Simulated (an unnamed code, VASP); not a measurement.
# ZnGeP2 in two plane-wave programs

Wanted: the spread between two codes on one cell, functional and k mesh. Of the first pair: The structure shown is the start of the unnamed-code relaxation below; VASP solves that cell, so the two are compared at the walk's first step.

Method: plane waves, with VASP 6.6.1 beside it; LDA, in the unnamed code.

## 1. The starting structure

Symmetry: I-42d, No. 122, tetragonal system. Conventional cell: a = 5.301 Å, b = 5.301 Å, c = 10.482 Å, α = 90.00°, β = 90.00°, γ = 90.00°. Nearest to P lie 2 Zn at 2.29 Å and 2 Ge at 2.29 Å. Zn has 4 P at 2.29 Å nearest. Nearest to Ge lie 4 P at 2.29 Å. Farther neighbours are not listed.

## 2. The unnamed code: relaxation, LDA

The unnamed code runs on its PAW soft_1 files.

The two programs are compared at the cell with which this relaxation starts, whose forces are those of its first step.

input.yaml reads:

```yaml
crystal:
  lattice:
    - [-2.6505238463, 2.6505238463, 5.2409598203]
    - [2.6505238463, -2.6505238463, 5.2409598203]
    - [2.6505238463, 2.6505238463, -5.2409598203]
  atoms:
    - { symbol: P, position: [0.375, 0.3749362859, 0.4999362859] }
    - { symbol: P, position: [0.6250637141, 0.125, 1.0000637141] }
    - { symbol: P, position: [0.875, 0.8750637141, 0.5000637141] }
    - { symbol: P, position: [0.1249362859, 0.625, -6.37141e-05] }
    - { symbol: Zn, position: [0.0, 0.0, 0.0] }
    - { symbol: Zn, position: [0.75, 0.25, 0.5] }
    - { symbol: Ge, position: [0.5, 0.5, 0.0] }
    - { symbol: Ge, position: [0.25, 0.75, 0.5] }
kpoints:
  mp_grid: { grid: [12, 12, 12] }
hamiltonian:
  xc: lda
  pseudopotentials: { kind: paw, paw: { folder: soft_1 }, xc_functional: pbe }
scf:
  occupations: { method: gaussian, width: 0.02 }
output:
  forces: true
  stress: true
  eigenvalues: true
relax:
  adjacent_minimum: "off"
  f_tol: 0.001
  max_steps: 60
  cell: { stress_tol: 0.01, fix: [volume] }
```

Command:

```
dft run input.yaml --threads 4 --pin off --max-ram 16384MiB --backend cpu --events-out ev --progress --plain --runs-dir out
```

Numbers of over 12 decimals in the logs are rounded to 6 here.

Log:

```text
Engine: dft, x86_64-unknown-linux-gnu
Pseudopotentials: kind: paw
Pseudopotential: P, paw, valence charge 5, recommended cutoff 420 eV (normal), soft_1/P.paw
Pseudopotential: Zn, paw, valence charge 12, recommended cutoff 420 eV (normal), soft_1/Zn.paw
Pseudopotential: Ge, paw, valence charge 14, recommended cutoff 420 eV (normal), soft_1/Ge.paw
Functional definition: SPW92
  exchange = slater_x
  correlation = pw_c
Crystal: 8 atoms, lattice volume = 147.277 Å³
Basis set: ecut = 420 eV, 2897 PW (Γ)
Bands: 44, of which v1, the nominal top of the filled ones, is band 36 counted from 1 (35 counted from 0)
Symmetry: 8 space group operations
Space group: I-42d (ITA 122), of the structure as read, at distance tolerance 5.3e-5 Å
k-points: 163 of 1728 (time reversal used)
Non-local potential: P, projectors of the file, l = 0: 2, l = 1: 2, l = 2: 1
Non-local potential: Zn, projectors of the file, l = 0: 2, l = 1: 2, l = 2: 3, l = 3: 1
Non-local potential: Ge, projectors of the file, l = 0: 2, l = 1: 2, l = 2: 3, l = 3: 1
PAW form: soft (Blöchl's): semilocal exchange-correlation on the pseudo side does not see the compensation charge
PAW frozen core: P, regenerated for the run's functional, and the local potential with it (the file was generated under x = pbe(κ = 0.804, μ = 0.219515), c = pbe(β = 0.066725))
PAW frozen core: Zn, regenerated for the run's functional, and the local potential with it (the file was generated under x = pbe(κ = 0.804, μ = 0.219515), c = pbe(β = 0.066725))
PAW frozen core: Ge, regenerated for the run's functional, and the local potential with it (the file was generated under x = pbe(κ = 0.804, μ = 0.219515), c = pbe(β = 0.066725))
PAW one-centre angular grid: P, 110 points (default); XC on 64 Gauss nodes
PAW one-centre angular grid: Zn, 590 points (default); XC on 64 Gauss nodes
PAW one-centre angular grid: Ge, 590 points (default); XC on 64 Gauss nodes
Initial density: superposition of atomic densities (chi_scale 0.1, normalization cell, long waves kept (reshape's long-wave potential 0.02 eV rms))
Initial wavefunctions: pseudopotential atomic-orbital guess
Functional: x = slater, c = lda
SCF iter   1: F=—  HF=-17830.399744 eV  |F-HF|=—  |Δ(HF+E_count)|=         —  Δρ=4.32e-2  dr2=2.98e0  ethr=3.10e-3  ⟨swp⟩=9.4  Hψ=35590  notcnv=0  defer=1
preconditioner: auto → Resta (q_TF=auto, 2.422 Å⁻¹)  ε∞=4.2  [insulator: Δε(μ)=1.382 eV  Ē_g=14.628 eV  σ=0.020 eV  W_gap=1.00  n_scr=36 (ndim 8)  ℏωp=26.0 eV  f_vac=0.000  D(μ)=0.00/eV (n_scr^D=0)  ε∞_Penn≈4.2]
SCF iter   2: F=—  HF=-17829.680317 eV  |F-HF|=—  |Δ(HF+E_count)|=   7.19e-1  Δρ=2.29e-2  dr2=7.01e-1  ethr=3.10e-3  ⟨swp⟩=3.0  Hψ=11637  notcnv=0  defer=450
SCF iter   3: F=—  HF=-17829.503961 eV  |F-HF|=—  |Δ(HF+E_count)|=   1.76e-1  Δρ=4.93e-3  dr2=3.80e-2  ethr=9.74e-4  ⟨swp⟩=2.6  Hψ=13659  notcnv=0  defer=450
SCF iter   4: F=—  HF=-17829.480626 eV  |F-HF|=—  |Δ(HF+E_count)|=   2.33e-2  Δρ=1.65e-3  dr2=5.22e-3  ethr=5.28e-5  ⟨swp⟩=3.2  Hψ=14365  notcnv=0  defer=450
SCF iter   5: F=—  HF=-17829.479700 eV  |F-HF|=—  |Δ(HF+E_count)|=   9.26e-4  Δρ=8.81e-4  dr2=7.58e-4  ethr=7.26e-6  ⟨swp⟩=2.0  Hψ=13439  notcnv=0  defer=450
SCF iter   6: F=—  HF=-17829.480012 eV  |F-HF|=—  |Δ(HF+E_count)|=   3.12e-4  Δρ=8.84e-4  dr2=6.47e-4  ethr=1.05e-6  ⟨swp⟩=2.8  Hψ=14512  notcnv=0  defer=450
SCF iter   7: F=—  HF=-17829.479770 eV  |F-HF|=—  |Δ(HF+E_count)|=   2.42e-4  Δρ=9.80e-5  dr2=9.69e-6  ethr=8.98e-7  ⟨swp⟩=2.1  Hψ=11439  notcnv=0  defer=446
SCF iter   8: F=—  HF=-17829.479786 eV  |F-HF|=—  |Δ(HF+E_count)|=   1.58e-5  Δρ=9.83e-6  dr2=1.52e-7  ethr=1.35e-8  ⟨swp⟩=3.0  Hψ=12023  notcnv=0  defer=443
SCF iter   9: F=-17829.479786 eV  HF=-17829.479786 eV  |F-HF|=7.49e-9  |Δ(HF+E_count)|=   1.10e-8  Δρ=6.33e-6  dr2=3.16e-8  ethr=1.39e-10  ⟨swp⟩=14.9  Hψ=36655  notcnv=0
SCF 1 converged in 9 iterations: F = -17829.479786 eV  dr2 = 3.16e-8
  greatest PAW one-centre occupation: 0.998 electrons in one spin orbital (limit 2), on the Ge atom at site 7 (counted from 0), in its partial waves of l = 2
relax step   1: F+E_penalty+E_count = -17829.47978578 eV  Δ(F+E_penalty+E_count) = +0.000e0 eV  max|allowed force component| = 3.106e-2 eV/Å  Δτ_max = 0.0000 Å  P = +3.994 GPa  Ω = 147.277 Å³  fix = [volume]  reactions: volume +3.994 GPa  (9 SCF iters, dr2 threshold 1.00e-7 eV, accepted)
[...]
relax step   2: F+E_penalty+E_count = -17829.47990643 eV  Δ(F+E_penalty+E_count) = -1.206e-4 eV  max|allowed force component| = 1.112e-2 eV/Å  Δτ_max = 0.0014 Å  P = +3.984 GPa  Ω = 147.277 Å³  energy of the carried Pulay correction = +4.182e-17 eV  fix = [volume]  reactions: volume +3.984 GPa  (4 SCF iters, dr2 threshold 6.03e-8 eV, accepted)
[...]
relax step   3: F+E_penalty+E_count = -17829.47992760 eV  Δ(F+E_penalty+E_count) = -2.117e-5 eV  max|allowed force component| = 3.462e-5 eV/Å  Δτ_max = 0.0009 Å  P = +3.979 GPa  Ω = 147.277 Å³  energy of the carried Pulay correction = +2.788e-17 eV  fix = [volume]  reactions: volume +3.979 GPa  (5 SCF iters, dr2 threshold 7.73e-9 eV, accepted)
[...]
relax step   4: F+E_penalty+E_count = -17829.47992837 eV  Δ(F+E_penalty+E_count) = -7.703e-7 eV  max|allowed force component| = 3.934e-5 eV/Å  Δτ_max = 0.0000 Å  P = +3.979 GPa  Ω = 147.277 Å³  fix = [volume]  reactions: volume +3.979 GPa  stress off target by 7.42e-4 GPa on what of the cell is left free  SCF on the basis re-selected at this cell (its energy is not comparable with the rows above)  (6 SCF iters)
basis re-selected at this cell: Δ(F+E_penalty+E_count) = -7.703e-7 eV, ΔP = -0.000 GPa vs the last step (what re-selecting the basis moved, of the pressure what is left beyond the Pulay correction that the steps carried, after the strain that the cell walked since its last selection, with what the two solves' SCF thresholds leave and, on support functions, any second-order correction that the steps lacked; it is no m [...]
SCF converged after 6 iterations
Free energy (F): -17829.479928 eV
Harris-Foulkes:  -17829.479928 eV  (|F-HF|=7.28e-12)
Internal energy: -17829.479928 eV  (E = F + TS)
E sigma→0 (E₀):  -17829.479928 eV
Fermi energy:    8.684256 eV
--- Per-component energies (eV) ---
  E_band       = -243.251489
  E_kinetic    = 768.995252
  E_local      = -9050.809638  (includes V_loc(G=0)·N_el)
  E_nonlocal   = 2217.759274
  E_hartree    = 3887.774875
  E_xc         = -592.707596
  E_vxc        = -486.840023  (∫ρ·V_xc dr)
  E_paw        = -9635.841481  (= ΣΔE_a)
  E_vpaw       = -1467.905668  (= ΣTr[D̂ρ^β])
  E_aug_tail   = -0.000486  (compensation charges beyond the density's cutoff)
  E_ewald      = -5432.050476
  E_core_change = 7.400346  (= ΣΔE_core)
  E_smearing   = -0.000000  (= −TS)
  E_closure    = -0.000000  (closes the sum)
  Σ components = -17829.479928   (vs F -17829.479928, Δ=0.00e0)
--- Forces (eV/Å), atoms counted from 1 ---
  atom   1  P     -0.00003934     0.00000000     0.00000000
  atom   2  P      0.00000000     0.00003934     0.00000000
  atom   3  P      0.00003934    -0.00000000     0.00000000
  atom   4  P      0.00000000    -0.00003934     0.00000000
  atom   5  Zn    -0.00000000     0.00000000     0.00000000
  atom   6  Zn    -0.00000000    -0.00000000     0.00000000
  atom   7  Ge    -0.00000000     0.00000000     0.00000000
  atom   8  Ge     0.00000000    -0.00000000     0.00000000
  max |Σ_I F_I| component: 6.25e-17 eV/Å
--- Stress (GPa, compression-positive) ---
        3.979157       0.000000       0.000000
        0.000000       3.979157      -0.000000
        0.000000      -0.000000       3.978044
  P = ⅓ Tr σ = 3.9788 GPa (39.788 kbar)
--- Band table (eV; the first three rows and the last of 163) ---
  k-point 0: bands = [... 32 lower, 5.2723, 8.1462, 8.1462, 8.2102, 9.2958, 9.5957, 9.9555, 11.2716, ... 4 higher]
  k-point 1: bands = [... 32 lower, 5.3841, 7.5186, 7.9709, 8.1166, 9.4535, 9.9967, 10.2731, 11.2875, ... 4 higher]
  k-point 2: bands = [... 32 lower, 5.6591, 6.4758, 7.3737, 8.0248, 9.6289, 10.4675, 11.0923, 11.3223, ... 4 higher]
  k-point 162: bands = [... 32 lower, 6.0844, 6.0844, 6.6212, 6.6212, 9.2214, 9.2214, 9.3789, 9.3789, ... 4 higher]
--- Relaxed structure (3 steps of the walk, 3 accepted, 1 SCFs on fresh bases) ---
  F+E_penalty+E_count = -17829.47992837 eV   max|allowed force component| = 3.934e-5 eV/Å   (the final SCF, on the basis selected at the relaxed cell)
  cell:  # Å, volume = 147.2768 Å³
    - [-2.650546, 2.650546, 5.240870]
    - [2.650546, -2.650546, 5.240870]
    - [2.650546, 2.650546, -5.240870]
  atoms:
    - { symbol: P, position: [0.375, 0.374507, 0.499507] }
    - { symbol: P, position: [0.625493, 0.125000, 1.000493] }
    - { symbol: P, position: [0.875000, 0.875493, 0.500493] }
    - { symbol: P, position: [0.124507, 0.625, -0.000493395] }
    - { symbol: Zn, position: [0, 0, 0] }
    - { symbol: Zn, position: [0.75, 0.250000, 0.5] }
    - { symbol: Ge, position: [0.5, 0.5, 0] }
    - { symbol: Ge, position: [0.250000, 0.75, 0.5] }
```

The job ended after 85 s (4 threads of Intel Xeon Platinum 8124M at 3.00GHz (Skylake/Cascade Lake), shared host; peak memory 1.1 GiB).

Reading the cycles: dr2 is the Hartree energy of the density residual (eV), the measure of convergence; HF is the Harris–Foulkes estimate of the energy, which meets the free energy F at convergence.

## 3. VASP: single point, LDA, start cell, pair 1

The same cell, functional (in two slightly different forms), mesh and smearing now go to VASP, with its own data sets.

Lines of VASP's logs that name or quote its potential files are left out.

INCAR reads:

```
SYSTEM = ZnGeP2
PREC = Accurate
ENCUT = 410
EDIFF = 1E-06
NELM = 120
ISMEAR = 0
SIGMA = 0.02
LREAL = .FALSE.
ALGO = Normal
GGA = CA
NBANDS = 44
LORBIT = 11
LWAVE = .FALSE.
LCHARG = .FALSE.
ISIF = 2
LASPH = .TRUE.
GGA_COMPAT = .FALSE.
EFERMI = MIDGAP
KPAR = 2
```

POSCAR reads:

```
ZnGeP2
1.0
   -2.6505240000      2.6505240000      5.2409600000
    2.6505240000     -2.6505240000      5.2409600000
    2.6505240000      2.6505240000     -5.2409600000
P Zn Ge
4 2 2
Direct
    0.3750000000      0.3749362390      0.4999362390
    0.6250637610      0.1250000000      0.0000637610
    0.8750000000      0.8750637610      0.5000637610
    0.1249362390      0.6250000000      0.9999362390
    0.0000000000      0.0000000000      0.0000000000
    0.7500000000      0.2500000000      0.5000000000
    0.5000000000      0.5000000000      0.0000000000
    0.2500000000      0.7500000000      0.5000000000
```

KPOINTS reads:

```
Automatic mesh
0
Gamma
12 12 12
0 0 0
```

PAW data sets: P, Zn and Ge_d (LDA family, release 64).

Command:

```
mpirun -np 2 vasp_std
```

Log:

```text
[banner, memory and clock lines left out]
running    2 mpi-ranks, on    1 nodes
 distrk:  each k-point on    1 cores,    2 groups
 distr:  one band on    1 cores,    1 groups

 POSCAR found type information on POSCAR P ZnGe
 POSCAR found :  3 types and       8 ions
 LDA part: xc-table for (Slater(with rela. corr.)+CA(PZ))
 , standard interpolation
 POSCAR, INCAR and KPOINTS ok, starting setup
 FFT: planning ... GRIDC
 FFT: planning ... GRID_SOFT
 FFT: planning ... GRID
 WAVECAR not read
 entering main loop
       N       E                     dE             d eps       ncg     rms          rms(c)
DAV:   1     0.631811170143E+03    0.63181E+03   -0.29380E+04 17132   0.271E+03
DAV:   2     0.723555260013E+02   -0.55946E+03   -0.54183E+03 14352   0.733E+02
DAV:   3    -0.346233122834E+02   -0.10698E+03   -0.10518E+03 15744   0.192E+02
DAV:   4    -0.412673312904E+02   -0.66440E+01   -0.66159E+01 17644   0.542E+01
DAV:   5    -0.414179062509E+02   -0.15057E+00   -0.15043E+00 17184   0.872E+00    0.122E+01
DAV:   6    -0.400189018151E+02    0.13990E+01   -0.37841E+00 19120   0.402E+01    0.828E+00
DAV:   7    -0.399114326834E+02    0.10747E+00   -0.28075E+00 17260   0.100E+01    0.369E+00
DAV:   8    -0.398842126325E+02    0.27220E-01   -0.11333E-01 17308   0.225E+00    0.148E+00
DAV:   9    -0.398763006113E+02    0.79120E-02   -0.30004E-02 17368   0.984E-01    0.189E-01
DAV:  10    -0.398762560725E+02    0.44539E-04   -0.29177E-03 17020   0.500E-01    0.113E-01
DAV:  11    -0.398762707030E+02   -0.14630E-04   -0.35500E-04 17324   0.193E-01    0.621E-02
DAV:  12    -0.398762775870E+02   -0.68840E-05   -0.11357E-04 17120   0.178E-01    0.113E-02
DAV:  13    -0.398762747092E+02    0.28778E-05   -0.24336E-05 16908   0.761E-02    0.644E-03
DAV:  14    -0.398762750898E+02   -0.38066E-06   -0.57977E-06 14164   0.132E-02
   1 F= -.39876275E+02 E0= -.39876275E+02  d E =0.000000E+00
```

Hardware: 2 MPI ranks of Intel Xeon Platinum 8488C (Sapphire Rapids), shared host.

Parts of OUTCAR (step 3):

```text
ion  position               nearest neighbor table
   1  0.375  0.375  0.500-   5 2.29   6 2.29   7 2.29   8 2.29
   2  0.625  0.125  0.000-   5 2.29   6 2.29   7 2.29   8 2.29
   3  0.875  0.875  0.500-   5 2.29   6 2.29   8 2.29   7 2.29
   4  0.125  0.625  1.000-   5 2.29   6 2.29   8 2.29   7 2.29
   5  0.000  0.000  0.000-   1 2.29   2 2.29   3 2.29   4 2.29
   6  0.750  0.250  0.500-   1 2.29   2 2.29   3 2.29   4 2.29
   7  0.500  0.500  0.000-   3 2.29   2 2.29   4 2.29   1 2.29
   8  0.250  0.750  0.500-   2 2.29   1 2.29   3 2.29   4 2.29

  LATTYP: Found a body centered tetragonal cell.
 ALAT       =     5.3010480000
 C/A-ratio  =     1.9773297657

 Subroutine GETGRP returns: Found  8 space group operations
 (whereof  4 operations were pure point group operations)

The static configuration has the point symmetry S_4 .
 The point group associated with its full space group is D_2d.

 Found    163 irreducible k-points:

   k-points           NKPTS =    163   k-points in BZ     NKDIM =    163   number of bands    NBANDS=     44

   dimension x,y,z NGX =    48 NGY =   48 NGZ =   48
   dimension x,y,z NGXF=    96 NGYF=   96 NGZF=   96

   ENCUT  =  410.0 eV  30.13 Ry    5.49 a.u.  10.64 10.64 10.64*2*pi/ulx,y,z

   NELECT =      72.0000    total number of electrons

 k-points in reciprocal lattice and weights: Automatic mesh
   0.00000000  0.00000000  0.00000000       0.001
   0.08333333 -0.00000000  0.00000000       0.005
   0.16666667 -0.00000000  0.00000000       0.005
   0.25000000  0.00000000  0.00000000       0.005
   0.33333333  0.00000000  0.00000000       0.005
   0.41666667 -0.00000000  0.00000000       0.005
   0.50000000  0.00000000  0.00000000       0.002
   0.08333333  0.08333333  0.00000000       0.005
   0.16666667  0.08333333  0.00000000       0.009
[...]
-0.41666667 -0.41666667  0.41666667       0.001
   0.50000000  0.50000000  0.50000000       0.001

 average (electrostatic) potential at core
       1 -84.4687       2 -84.4687       3 -84.4687       4 -84.4687       5 -35.4538
       6 -35.4538       7 -75.3382       8 -75.3382

 E-fermi :   5.5403

 k-point     1 :       0.0000    0.0000    0.0000
  band No.  band energies     occupation
    ...
     32       2.1318      2.00000
     33       2.1318      2.00000
     34       4.9986      2.00000
     35       4.9986      2.00000
     36       5.0613      2.00000
     37       6.1541      0.00000
     38       6.4633      0.00000
     39       6.8575      0.00000
     40       8.1377      0.00000
     41       8.1377      0.00000
    ...

 k-point     2 :       0.0833   -0.0000    0.0000
  band No.  band energies     occupation
    ...
     32       2.1054      2.00000
     33       2.1283      2.00000
     34       4.6111      2.00000
     35       4.8578      2.00000
     36       4.9879      2.00000
     37       6.3028      0.00000
     38       6.6300      0.00000
     39       7.1005      0.00000
     40       8.0935      0.00000
     41       8.2143      0.00000
    ...

 k-point     3 :       0.1667   -0.0000    0.0000
  band No.  band energies     occupation
    ...
     32       2.0821      2.00000
     33       2.2369      2.00000
     34       3.8354      2.00000
     35       4.4940      2.00000
     36       4.8351      2.00000
     37       6.7277      0.00000
     38       7.0494      0.00000
     39       7.3637      0.00000
     40       7.9984      0.00000
     41       8.0876      0.00000
    ...

  Total        3.6861963      3.6861963      3.6601721      0.0000000     -0.0000000      0.0000000
  in kB       40.1009554     40.1009554     39.8178471      0.0000000     -0.0000000      0.0000000
  external PRESSURE =      40.0065860 kB  Pullay stress =       0.0000000 kB

  energy-cutoff  :      410.00
  volume of cell :      147.28
      direct lattice vectors                 reciprocal lattice vectors
    -2.650524000  2.650524000  5.240960000     0.000000000  0.188641944  0.095402369
     2.650524000 -2.650524000  5.240960000     0.188641944  0.000000000  0.095402369
     2.650524000  2.650524000 -5.240960000     0.188641944  0.188641944  0.000000000

 POSITION                                       TOTAL-FORCE (eV/Angst)
 -----------------------------------------------------------------------------------
      1.32492      1.32526      1.31024        -0.004861     -0.000000     -0.000000
     -1.32526      1.32560      3.93072         0.000000      0.004861      0.000000
      1.32560      1.32526      6.55120         0.004861     -0.000000      0.000000
      3.97579      1.32492     -1.31024         0.000000     -0.004861     -0.000000
      0.00000      0.00000      0.00000         0.000000     -0.000000     -0.000000
      0.00000      2.65052      2.62048        -0.000000     -0.000000     -0.000000
      0.00000      0.00000      5.24096         0.000000     -0.000000     -0.000000
      2.65052      0.00000      2.62048        -0.000000     -0.000000      0.000000
 -----------------------------------------------------------------------------------
    total drift:                                0.000002      0.000002      0.000000

  FREE ENERGIE OF THE ION-ELECTRON SYSTEM (eV)
  ---------------------------------------------------
  free  energy   TOTEN  =       -39.8762750898 eV

  energy  without entropy=      -39.8762750898  energy(sigma->0) =      -39.87627509

 total charge
# of ion       s       p       d       tot
------------------------------------------
    1        1.032   1.530   0.000   2.562
    2        1.032   1.530   0.000   2.562
    3        1.032   1.530   0.000   2.562
    4        1.032   1.530   0.000   2.562
    5        0.621   0.666   9.749  11.037
    6        0.621   0.666   9.749  11.037
    7        1.111   1.320  10.103  12.533
    8        1.111   1.320  10.103  12.533
--------------------------------------------------
tot          7.592  10.091  39.704  57.387

[... 3 further parts left out ...]
```

The gap is read on the k-mesh alone, so it is an upper bound where the band edges lie off the mesh.

## 4. Differences

Known differences besides the potentials themselves: the two LDA forms differ slightly; the cutoff is 420 eV in the unnamed code and 410 eV in VASP; VASP's log shows a relativistic correction to its local exchange, the unnamed code's none. Total energies have different zeros and are not compared.

The largest component of a force difference here is 26 meV/Å.

## 5. The unnamed code: relaxation, LDA

This run makes the geometry at which the two programs are then compared.

The structure compared here is the end of the unnamed-code relaxation.

This is the run of step 2 again, met here at its other cell.

(Continued in part 2 of 2.)

[Lines on the potential files, build, host, timing and source positions are cut from VASP's logs without a mark.]

[Logs are printed without paths, hosts, clocks, repeated set-up lines and the standing remarks that a program may print on its own settings, such as how far it seeks lower states.]

[Hosts, paths, dates, database ids (printed as entryN), source tags and the programs' standing remarks are cut or masked in the printed files.]

[VASP runs that did not converge can be left out without a line of their own.]
